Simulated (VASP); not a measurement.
# LaAs (Fm-3m) in VASP: a series of runs

The runs below take LaAs through single point, with r2SCAN.

All numbers are computed with VASP 6.6.1; they aren't measurements. Logs are shortened: lines on timing, memory, paths and dates and some standing lists are left out, and cuts for length are marked.

## (1) The cell of the first run

The structure is cubic, space group Fm-3m (No. 225). Conventional cell: a = 5.939 Å, b = 5.939 Å, c = 5.939 Å, α = 90.00°, β = 90.00°, γ = 90.00°. Within 3.9 Å of La (site symmetry m-3m) lie 6 As at 2.97 Å. Within 3.9 Å of As (site symmetry m-3m) lie 6 La at 2.97 Å.

## (2) Single point, r2SCAN

POSCAR reads:

```
LaAs
1.0
    0.0000000000      2.9693626024      2.9693626024
    2.9693626024      0.0000000000      2.9693626024
    2.9693626024      2.9693626024      0.0000000000
La As
1 1
Direct
    0.5000000000      0.5000000000      0.5000000000
    0.0000000000      0.0000000000      0.0000000000
```

INCAR.step1 reads:

```
SYSTEM = LaAs
ALGO = Normal
EDIFF = 1E-4
ENCUT = 520
GGA = PE
ISMEAR = -1
LASPH = .True.
LCHARG = .False.
LREAL = .False.
LWAVE = .True.
NBANDS = 15
NELM = 80
PREC = Accurate
SIGMA = 0.15
```

INCAR.step2 reads:

```
SYSTEM = LaAs
ALGO = Normal
EDIFF = 1E-6
ENCUT = 520
ISIF = 2
ISMEAR = -1
ISTART = 1
LASPH = .True.
LCHARG = .False.
LMIXTAU = .True.
LREAL = .False.
LWAVE = .False.
METAGGA = R2SCAN
NBANDS = 15
NELM = 80
PREC = Accurate
SIGMA = 0.15
```

KPOINTS reads:

```
k-points
0
Gamma
  8 8 8
  0 0 0
```

Potentials or basis: VASP PAW PBE potentials, release 64 (La, As).

Launch:

```sh
> cat potpaw_PBE.64/La/POTCAR potpaw_PBE.64/As/POTCAR > POTCAR
> cp INCAR.step1 INCAR
> mpirun -np 1 vasp_std > vasp.out
> cp INCAR.step2 INCAR
> mpirun -np 1 vasp_std > vasp.out
```

OUTCAR:

```text
SYSTEM = LaAs
   EDIFF = 1E-6
   ENCUT = 520
   ISIF = 2
   ISMEAR = -1
   ISTART = 1
   LASPH = .True.
   LREAL = .False.
   METAGGA = R2SCAN
   NELM = 80
   PREC = Accurate

 ion  position               nearest neighbor table
   1  0.500  0.500  0.500-   2 2.97   2 2.97   2 2.97   2 2.97   2 2.97   2 2.97
   2  0.000  0.000  0.000-   1 2.97   1 2.97   1 2.97   1 2.97   1 2.97   1 2.97

  LATTYP: Found a face centered cubic cell.
 ALAT       =     5.9387252048

  Lattice vectors:

 A1 = (   0.0000000000,   2.9693626024,   2.9693626024)
 A2 = (   2.9693626024,   0.0000000000,   2.9693626024)
 A3 = (   2.9693626024,   2.9693626024,   0.0000000000)

Analysis of symmetry for initial positions (statically):
=====================================================================
 Subroutine PRICEL returns:
 Original cell was already a primitive cell.

 Routine SETGRP: Setting up the symmetry group for a
 face centered cubic supercell.

 Subroutine GETGRP returns: Found 48 space group operations
 (whereof 48 operations were pure point group operations)
 out of a pool of 48 trial point group operations.

The static configuration has the point symmetry O_h .

Analysis of symmetry for dynamics (positions and initial velocities):
=====================================================================
 Subroutine PRICEL returns:
 Original cell was already a primitive cell.

 Routine SETGRP: Setting up the symmetry group for a
 face centered cubic supercell.

 Subroutine GETGRP returns: Found 48 space group operations
 (whereof 48 operations were pure point group operations)
 out of a pool of 48 trial point group operations.

The dynamic configuration has the point symmetry O_h .

 Subroutine INISYM returns: Found 48 space group operations
 (whereof 48 operations are pure point group operations),
 and found     1 'primitive' translations

----------------------------------------------------------------------------------------

                                     Primitive cell

  volume of cell :      52.3624

  direct lattice vectors                    reciprocal lattice vectors
     0.000000000  2.969362602  2.969362602    -0.168386306  0.168386306  0.168386306
     2.969362602  0.000000000  2.969362602     0.168386306 -0.168386306  0.168386306
     2.969362602  2.969362602  0.000000000     0.168386306  0.168386306 -0.168386306

  length of vectors
     4.199312864  4.199312864  4.199312864     0.291653637  0.291653637  0.291653637

  position of ions in fractional coordinates (direct lattice)
     0.500000000  0.500000000  0.500000000
     0.000000000  0.000000000  0.000000000

  ion indices of the primitive-cell ions
   primitive index   ion index
                 1           1
                 2           2

----------------------------------------------------------------------------------------

 KPOINTS: k-points

Automatic generation of k-mesh.
 Grid dimensions read from file:
 generate k-points for:    8    8    8

 Generating k-lattice:

  Cartesian coordinates                     Fractional coordinates (reciprocal lattice)
    -0.021048288  0.021048288  0.021048288     0.125000000  0.000000000  0.000000000
     0.021048288 -0.021048288  0.021048288     0.000000000  0.125000000  0.000000000
     0.021048288  0.021048288 -0.021048288     0.000000000  0.000000000  0.125000000

  Length of vectors
     0.036456705  0.036456705  0.036456705

  Shift w.r.t. Gamma in fractional coordinates (k-lattice)
     0.000000000  0.000000000  0.000000000

 Subroutine IBZKPT returns following result:
 ===========================================

 Found     29 irreducible k-points:

 Following reciprocal coordinates:
            Coordinates               Weight
  0.000000  0.000000  0.000000      1.000000
  0.125000  0.000000  0.000000      8.000000
  0.250000  0.000000  0.000000      8.000000
  0.375000  0.000000  0.000000      8.000000
  0.500000  0.000000  0.000000      4.000000
  0.125000  0.125000  0.000000      6.000000
[... 16 lines left out ...]
  0.500000  0.250000  0.125000     48.000000
 -0.375000  0.250000  0.125000     24.000000
 [... further k-points ...]
   k-points           NKPTS =     29   k-points in BZ     NKDIM =     29   number of bands    NBANDS=     15
   number of dos      NEDOS =    301   number of ions     NIONS =      2
   total plane-waves  NPLWV =  32768
   dimension x,y,z NGX =    32 NGY =   32 NGZ =   32
   dimension x,y,z NGXF=    64 NGYF=   64 NGZF=   64
   ions per type =               1   1
   NGX,Y,Z   is equivalent  to a cutoff of  12.67, 12.67, 12.67 a.u.
   NGXF,Y,Z  is equivalent  to a cutoff of  25.34, 25.34, 25.34 a.u.
 SYSTEM =  LaAs
   PREC   = accura    normal or accurate (medium, high low for compatibility)
   ISTART =      1    job   : 0-new  1-cont  2-samecut
   ICHARG =      0    charge: 1-file 2-atom 10-const
   ISPIN  =      1    spin polarized calculation?
   LNONCOLLINEAR =      F non collinear calculations
   LSORBIT =      F    spin-orbit coupling
   LASPH  =      T    aspherical Exc in radial PAW
   ENCUT  =  520.0 eV  38.22 Ry    6.18 a.u.   7.81  7.81  7.81*2*pi/ulx,y,z
   NELM   =     80;   NELMIN=  2; NELMDL=  0     # of ELM steps
   EDIFF  = 0.1E-05   stopping-criterion for ELM
   LREAL  =      F    real-space projection
   EDIFFG = 0.1E-04   stopping-criterion for IOM
   NSW    =      0    number of steps for IOM
   IBRION =     -1    ionic relax: 0-MD 1-quasi-New 2-CG
   NFREE  =      0    steps in history (QN), initial steepest desc. (CG)
   ISIF   =      2    stress and relaxation
   ISYM   =      2    0-nonsym 1-usesym 2-fastsym
   POTIM  = 0.5000    time-step for ionic-motion
   TEBEG  =    0.0;   TEEND  =   0.0 temperature during run
   PSTRESS=    0.0 pullay stress
   NELECT =      16.0000    total number of electrons
   NUPDOWN=      -1.0000    fix difference up-down
   EMIN   =  10.00;   EMAX   =-10.00  energy-range for DOS
   EFERMI =   0.00;   METHOD = LEGACY
   ISMEAR =    -1;   SIGMA  =   0.15  broadening in eV -4-tet -1-fermi 0-gaus
   EFERMI_NEDOS =   21; number of points for ismear=-14 and -15
   IALGO  =     38    algorithm
   IMIX   =      4    mixing-type and parameters
     AMIX     =   0.40;   BMIX     =  1.00
     AMIX_MAG =   1.60;   BMIX_MAG =  1.00
  volume/ion in A,a.u.               =      26.18       176.68
  Fermi-wavevector in a.u.,A,eV,Ry     =   1.102660  2.083725 16.542765  1.215859
  Thomas-Fermi vector in A             =   2.239106
   LORBIT       =      0    0 simple, 1 ext, 2 COOP (PROOUT), +10 PAW based schemes
   METAGGA = R2SCAN    functional components
   LHFCALC =     F    Hartree Fock is set to
   AEXX    =    0.0000 exact exchange contribution
   IVDW    =     0    specifies the selected vdW correction
   LEPSILON=     F    determine dielectric tensor
   LRPA    =     F    only Hartree local field effects (RPA)
 non-spin polarized calculation
  energy-cutoff  :      520.00
  volume of cell :       52.36
 maximum number of plane-waves:      1424
   NGX = 15   NGY = 15   NGZ = 15

 number of electron      16.0000001 magnetization

 Free energy of the ion-electron system (eV)
  ---------------------------------------------------
  ext. energy  EPLUGINS =         0.00000000
  ---------------------------------------------------
  free energy    TOTEN  =       -47.92353482 eV

  energy without entropy =      -47.90245965  energy(sigma->0) =      -47.91299723

 E-fermi :   7.0236     XC(G=0): -10.5921

 val. band max:        7.0060008239   @ k =   0.0000   0.0000   0.0000
 cond. band min:       7.5177157844   @ k =   0.2500   0.2500   0.0000
 fundamental gap:      0.5117149606
 Fermi energy:         7.0236348352

 k-point     1 :       0.0000    0.0000    0.0000
  band No.  band energies     occupation
      1     -25.8825      2.00000
      2      -9.0075      2.00000
      3      -9.0075      2.00000
      4      -9.0075      2.00000
      5      -3.6101      2.00000
      6       7.0060      1.05872
      7       7.0060      1.05871
      8       7.0060      1.05871
      9       8.8185      0.00001
     10       8.8185      0.00001
     11       8.8185      0.00001
     12       9.8148      0.00000
     13       9.8148      0.00000
     14      10.0730      0.00000
     15      10.8054      0.00000

 k-point     2 :       0.1250    0.0000    0.0000
  band No.  band energies     occupation
      1     -25.8725      2.00000
      2      -9.1713      2.00000
      3      -9.0137      2.00000
      4      -9.0137      2.00000
      5      -3.3452      2.00000
      6       6.2184      1.99072
      7       6.4667      1.95235
      8       6.4667      1.95235
      9       8.8834      0.00001
     10       9.0664      0.00000
     11       9.0664      0.00000
     12      10.2072      0.00000
     13      10.2072      0.00000
     14      10.3057      0.00000
     15      10.8080      0.00000

 k-point     3 :       0.2500    0.0000    0.0000
  band No.  band energies     occupation
      1     -25.8482      2.00000
      2      -9.5241      2.00000
      3      -9.0285      2.00000
      4      -9.0285      2.00000
      5      -2.7207      2.00000
      6       4.8897      2.00000
      7       5.6321      1.99981
      8       5.6321      1.99981
      9       9.0886      0.00000
     10       9.6318      0.00000
     11       9.6318      0.00000
     12      10.5244      0.00000
     13      10.5244      0.00000
     14      10.5873      0.00000
     15      10.8143      0.00000
[... 343 lines left out ...]
 k-point    23 :       0.5000    0.2500    0.1250
  band No.  band energies     occupation
      1     -25.8103      2.00000
      2      -9.7125      2.00000
      3      -9.2417      2.00000
      4      -9.1003      2.00000
      5      -2.3961      2.00000
      6       4.2200      2.00000
      7       5.2019      1.99999
      8       5.7027      1.99970
      9       9.0117      0.00000
     10      10.2320      0.00000
     11      10.2955      0.00000
     12      10.4895      0.00000
     13      10.6144      0.00000
     14      10.7032      0.00000
     15      10.7804      0.00000

 k-point    24 :      -0.3750    0.2500    0.1250
  band No.  band energies     occupation
      1     -25.8021      2.00000
      2      -9.7758      2.00000
      3      -9.2528      2.00000
      4      -9.1262      2.00000
      5      -2.3047      2.00000
      6       4.1442      2.00000
      7       5.2496      1.99999
      8       5.3715      1.99997
      9       9.6158      0.00000
     10       9.8705      0.00000
     11      10.3657      0.00000
     12      10.5476      0.00000
     13      10.6194      0.00000
     14      10.7217      0.00000
     15      10.7718      0.00000

 [... further k-points ...]

------------------------ aborting loop because EDIFF is reached ----------------------------------------

  FORCE on cell =-STRESS in cart. coord.  units (eV):
  Direction    XX          YY          ZZ          XY          YZ          ZX
  --------------------------------------------------------------------------------------
  -------------------------------------------------------------------------------------
  Total        3.7406252      3.7406252      3.7406252      0.0000000      0.0000000     -0.0000000
  in kB      114.4550814    114.4550814    114.4550814      0.0000000      0.0000000     -0.0000000
  external PRESSURE =     114.4550814 kB  Pullay stress =       0.0000000 kB

 VOLUME and BASIS-vectors are now :
 -----------------------------------------------------------------------------
  energy-cutoff  :      520.00
  volume of cell :       52.36
      direct lattice vectors                 reciprocal lattice vectors
     0.000000000  2.969362602  2.969362602    -0.168386306  0.168386306  0.168386306
     2.969362602  0.000000000  2.969362602     0.168386306 -0.168386306  0.168386306
     2.969362602  2.969362602  0.000000000     0.168386306  0.168386306 -0.168386306

 POSITION                                       TOTAL-FORCE (eV/Angst)
 -----------------------------------------------------------------------------------
      2.96936      2.96936      2.96936         0.000000     -0.000000     -0.000000
      0.00000      0.00000      0.00000        -0.000000      0.000000      0.000000
 -----------------------------------------------------------------------------------
    total drift:                               -0.000000     -0.000000     -0.000000

  FREE ENERGIE OF THE ION-ELECTRON SYSTEM (eV)
  ---------------------------------------------------
  free  energy   TOTEN  =       -47.9235348190 eV

  energy  without entropy=      -47.9024596491  energy(sigma->0) =      -47.91299723
```

It took 3 min on 1 thread of Intel Xeon 8259CL, shared host; peak memory 0.21 GiB.

Results:

```yaml
Free_energy: -47.9235 eV
Pressure: 11.4 GPa
Band_gap_on_the_k_mesh: zero (bands 8 and 9 overlap by 0.23 eV)
```

Caveat: the cell stands under pressure; semilocal functionals underestimate gaps, and a narrow one can read as zero; the PAW data sets were made with another functional, which shifts forces and pressure a little; spin-orbit coupling is left out, which moves the levels of the heavy elements.

[end of part 1 of 2]

The gap in the log of VASP goes by the Fermi energy; the results here count the filled bands.